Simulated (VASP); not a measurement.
# GdTlSe2 (R-3m) in VASP: single point with PBEsol

Aim: the single point of GdTlSe2 with PBEsol.

All numbers are computed with VASP 6.6.1; they aren't measurements. Logs are shortened: lines on timing, memory, paths and dates and some standing lists are left out, and cuts for length are marked.

### Step 1. The cell of the first run

Symmetry: R-3m, No. 166, trigonal system. Conventional cell: a = 4.216 Å, b = 4.216 Å, c = 23.176 Å, α = 90.00°, β = 90.00°, γ = 120.00°. Gd (site symmetry -3m) has 6 Se at 2.91 Å within 3.8 Å. Tl (site symmetry -3m) has 6 Se at 3.33 Å and 6 Tl at 4.22 Å and 6 Gd at 4.57 Å within 4.6 Å. Se (site symmetry 3m) has 3 Gd at 2.91 Å and 3 Tl at 3.33 Å within 3.8 Å.

### Step 2. Single point, PBEsol, collinear spin, antiferromagnetic start

INCAR reads:

```
SYSTEM = GdTlSe2
PREC = Accurate
ENCUT = 520
EDIFF = 1E-6
ISMEAR = -1
SIGMA = 0.02
LREAL = .FALSE.
LASPH = .TRUE.
NELM = 150
ALGO = Normal
ISIF = 2
LWAVE = .FALSE.
LCHARG = .TRUE.
ISPIN = 2
MAGMOM = 7 -7 0 0 0 0 0 0
LORBIT = 11
LMAXMIX = 6
GGA = PS
LVHAR = .TRUE.
NBANDS = 57
KPAR = 4
```

KPOINTS reads:

```
regular mesh
0
G
  6 6 3
  0 0 0
```

POSCAR reads:

```
GdTlSe2
1.0
    2.1077795428      1.2169270864      7.7252867601
   -2.1077795428      1.2169270864      7.7252867601
    0.0000000000     -4.8677083458     15.4505735202
Gd Tl Se
2 2 4
Direct
    0.5000000000      0.5000000000      0.2500000000
    0.5000000000      0.5000000000      0.7500000000
    0.0000000000      0.0000000000      0.0000000000
    0.0000000000      0.0000000000      0.5000000000
    0.7646757200      0.7646757200      0.3823378600
    0.7646757200      0.7646757200      0.8823378600
    0.2353242800      0.2353242800      0.1176621400
    0.2353242800      0.2353242800      0.6176621400
```

Potentials or basis: VASP PAW PBE potentials, release 64 (Gd, Tl_d, Se).

On the command line:

```
> cat potpaw_PBE.64/Gd/POTCAR potpaw_PBE.64/Tl_d/POTCAR potpaw_PBE.64/Se/POTCAR > POTCAR
> mpirun -np 4 vasp_std > vasp.out
```

OUTCAR:

```text
SYSTEM = GdTlSe2
   PREC = Accurate
   ENCUT = 520
   EDIFF = 1E-6
   ISMEAR = -1
   LREAL = .FALSE.
   LASPH = .TRUE.
   NELM = 150
   ISIF = 2
   ISPIN = 2
   LORBIT = 11
   GGA = PS

 ion  position               nearest neighbor table
   1  0.500  0.500  0.250-   7 2.91   7 2.91   5 2.91   5 2.91   6 2.91   8 2.91
   2  0.500  0.500  0.750-   8 2.91   8 2.91   6 2.91   6 2.91   5 2.91   7 2.91
   3  0.000  0.000  0.000-   6 3.33   6 3.33   7 3.33   7 3.33   5 3.33   8 3.33
   4  0.000  0.000  0.500-   5 3.33   5 3.33   8 3.33   8 3.33   6 3.33   7 3.33
   5  0.765  0.765  0.382-   1 2.91   1 2.91   2 2.91   4 3.33   4 3.33   3 3.33
   6  0.765  0.765  0.882-   2 2.91   2 2.91   1 2.91   3 3.33   3 3.33   4 3.33
   7  0.235  0.235  0.118-   1 2.91   1 2.91   2 2.91   3 3.33   3 3.33   4 3.33
   8  0.235  0.235  0.618-   2 2.91   2 2.91   1 2.91   4 3.33   4 3.33   3 3.33

  LATTYP: Found a base centered monoclinic cell.
 ALAT       =    15.6410954935
 B/A-ratio  =     0.2695181477
 C/A-ratio  =     0.4668191254
 COS(beta)  =    -0.1556063751

  Lattice vectors:

 A1 = (   2.1077795428,   1.2169270864,   7.7252867601)
 A2 = (  -2.1077795428,   1.2169270864,   7.7252867601)
 A3 = (   0.0000000000,  -7.3015625186,   0.0000000000)

Analysis of symmetry for initial positions (statically):
=====================================================================
 Subroutine PRICEL returns following result:

  LATTYP: Found a trigonal (rhomboedric) cell.
 ALAT       =     8.0996112043
 COS(alpha) =     0.8645584170
[... 12 lines left out ...]
 Subroutine GETGRP returns: Found  4 space group operations
 (whereof  4 operations were pure point group operations)
 out of a pool of  4 trial point group operations.

The static configuration has the point symmetry C_2h.

Analysis of symmetry for dynamics (positions and initial velocities):
=====================================================================
 Subroutine PRICEL returns following result:

  LATTYP: Found a trigonal (rhomboedric) cell.
 ALAT       =     8.0996112043
 COS(alpha) =     0.8645584170
[... 12 lines left out ...]
 Subroutine GETGRP returns: Found  4 space group operations
 (whereof  4 operations were pure point group operations)
 out of a pool of  4 trial point group operations.
[... 189 lines left out ...]

 Free energy of the ion-electron system (eV)
  ---------------------------------------------------
  ext. energy  EPLUGINS =         0.00000000
  ---------------------------------------------------
  free energy    TOTEN  =       -55.59937624 eV

  energy without entropy =      -55.59937624  energy(sigma->0) =      -55.59937624

 E-fermi :   3.4635     XC(G=0):  -9.4626

 val. band max:        3.1204173179   @ k =   0.5000   0.5000  -0.0000
 cond. band min:       3.8748121544   @ k =   0.5000   0.5000   0.3333
 fundamental gap:      0.7543948365
 Fermi energy:         3.4635040528

 spin component 1

 k-point     1 :       0.0000    0.0000    0.0000
  band No.  band energies     occupation
      1     -41.7994      1.00000
      2     -38.7081      1.00000
      3     -19.2372      1.00000
      4     -19.2144      1.00000
      5     -19.1471      1.00000
      6     -17.0837      1.00000
[... 1381 lines left out ...]
     54       5.3683      0.00000
     55       6.3385      0.00000

 [... further k-points ...]

 spin component 2

 k-point     1 :       0.0000    0.0000    0.0000
  band No.  band energies     occupation
      1     -41.7994      1.00000
      2     -38.7081      1.00000
      3     -19.2372      1.00000
      4     -19.2144      1.00000
      5     -19.1471      1.00000
      6     -17.0837      1.00000
[... 1381 lines left out ...]
     54       5.3683      0.00000
     55       6.3385      0.00000

 [... further k-points ...]

 [bands above 55 left out]

------------------------ aborting loop because EDIFF is reached ----------------------------------------

  FORCE on cell =-STRESS in cart. coord.  units (eV):
  Direction    XX          YY          ZZ          XY          YZ          ZX
  --------------------------------------------------------------------------------------
  -------------------------------------------------------------------------------------
  Total       -2.8540177     -2.8803660     -3.1358163      0.0000000      0.0319729      0.0000000
  in kB      -19.2301043    -19.4076368    -21.1288371      0.0000000      0.2154306      0.0000000
  external PRESSURE =     -19.9221927 kB  Pullay stress =       0.0000000 kB

 VOLUME and BASIS-vectors are now :
 -----------------------------------------------------------------------------
  energy-cutoff  :      520.00
  volume of cell :      237.79
      direct lattice vectors                 reciprocal lattice vectors
     2.107779543  1.216927086  7.725286760     0.237216459  0.136956987  0.043148344
    -2.107779543  1.216927086  7.725286760    -0.237216459  0.136956987  0.043148344
     0.000000000 -4.867708346 15.450573520     0.000000000 -0.136956987  0.021574172

 POSITION                                       TOTAL-FORCE (eV/Angst)
 -----------------------------------------------------------------------------------
      0.00000     -0.00000     11.58793        -0.000000      0.000000     -0.000000
      0.00000     -2.43385     19.31322         0.000000      0.000000     -0.000000
      0.00000      0.00000      0.00000        -0.000000      0.000000     -0.000000
      0.00000     -2.43385      7.72529        -0.000000      0.000000     -0.000000
      0.00000     -0.00000     17.72202        -0.000000     -0.005099      0.046821
      0.00000     -2.43385     25.44730        -0.000000     -0.005099      0.046821
      0.00000     -0.00000      5.45384        -0.000000      0.005099     -0.046821
      0.00000     -2.43385     13.17913        -0.000000      0.005099     -0.046821
 -----------------------------------------------------------------------------------
    total drift:                               -0.000000     -0.000000      0.000000

  FREE ENERGIE OF THE ION-ELECTRON SYSTEM (eV)
  ---------------------------------------------------
  free  energy   TOTEN  =       -55.5993762398 eV

  energy  without entropy=      -55.5993762392  energy(sigma->0) =      -55.59937624

 total charge

# of ion       s       p       d       f       tot
--------------------------------------------------
    1        2.026   5.606   0.456   7.038  15.127
    2        2.026   5.606   0.456   7.038  15.127
    3        1.283   0.176   9.662   0.000  11.122
    4        1.283   0.176   9.662   0.000  11.122
    5        1.450   2.403   0.013   0.000   3.865
    6        1.450   2.403   0.013   0.000   3.865
    7        1.450   2.403   0.013   0.000   3.865
    8        1.450   2.403   0.013   0.000   3.865
--------------------------------------------------
tot         12.418  21.177  20.288  14.077  67.960

 magnetization (x)

# of ion       s       p       d       f       tot
--------------------------------------------------
    1       -0.003  -0.071   0.053   6.783   6.762
    2        0.003   0.071  -0.053  -6.783  -6.762
    3        0.000   0.000   0.000   0.000   0.000
    4        0.000   0.000   0.000   0.000   0.000
    5       -0.000  -0.003   0.000   0.000  -0.003
    6        0.000   0.003  -0.000   0.000   0.003
    7       -0.000  -0.003   0.000   0.000  -0.003
    8        0.000   0.003  -0.000   0.000   0.003
--------------------------------------------------
tot          0.000   0.000   0.000   0.000   0.000
```

It took 69 min on 4 MPI ranks of Intel Xeon 6975P-C (Granite Rapids), shared host; peak memory 1.8 GiB.

What came out:

```yaml
Free_energy: -55.5994 eV
Pressure: -2.0 GPa
Largest_force: 0.047 eV/Å
Band_gap_on_the_k_mesh: 0.75 eV
Net_moment: 0.00 μB per cell
Site_moments: Gd +6.76, -6.76; Tl +0.00; Se -0.00, +0.00 (each value once) μB
Valence_electrons_inside_the_program's_atomic_spheres: Gd 15.13; Tl 11.12; Se 3.87
```

Forces on the atoms (eV/Å):
```
Gd   0.000  0.000  0.000
Gd   0.000  0.000  0.000
Tl   0.000  0.000  0.000
Tl   0.000  0.000  0.000
Se   0.000 -0.005  0.047
Se   0.000 -0.005  0.047
Se   0.000  0.005 -0.047
Se   0.000  0.005 -0.047
```

Levels at points of the mesh, in eV from the valence-band top:
Spin up:
| k point | band 40 | band 41 | band 42 | band 43 | band 44 | band 45 | band 46 | band 47 |
| --- | --- | --- | --- | --- | --- | --- | --- | --- |
| (0.00, 0.00, 0.00) | -1.42 | -0.92 | -0.90 | -0.75 | 0.80 | 0.84 | 0.86 | 0.91 |
| (0.50, 0.00, 0.00) | -2.07 | -1.67 | -1.41 | -0.77 | 0.78 | 0.82 | 0.84 | 0.89 |
| (0.50, 0.50, 0.00) | -1.67 | -0.84 | -0.83 | 0.00 | 0.78 | 0.83 | 0.84 | 0.91 |
Spin down:
| k point | band 40 | band 41 | band 42 | band 43 | band 44 | band 45 | band 46 | band 47 |
| --- | --- | --- | --- | --- | --- | --- | --- | --- |
| (0.00, 0.00, 0.00) | -1.42 | -0.92 | -0.90 | -0.75 | 0.80 | 0.84 | 0.86 | 0.91 |
| (0.50, 0.00, 0.00) | -2.07 | -1.67 | -1.41 | -0.77 | 0.78 | 0.82 | 0.84 | 0.89 |
| (0.50, 0.50, 0.00) | -1.67 | -0.84 | -0.83 | 0.00 | 0.78 | 0.83 | 0.84 | 0.91 |

Caveat: the PAW data sets were made with another functional, which shifts forces and pressure a little; spin-orbit coupling is left out, which moves the levels of the heavy elements; semilocal functionals describe open f shells poorly, which spoils levels, moments and volumes. The state reached can hang on the start; a lower one may exist.
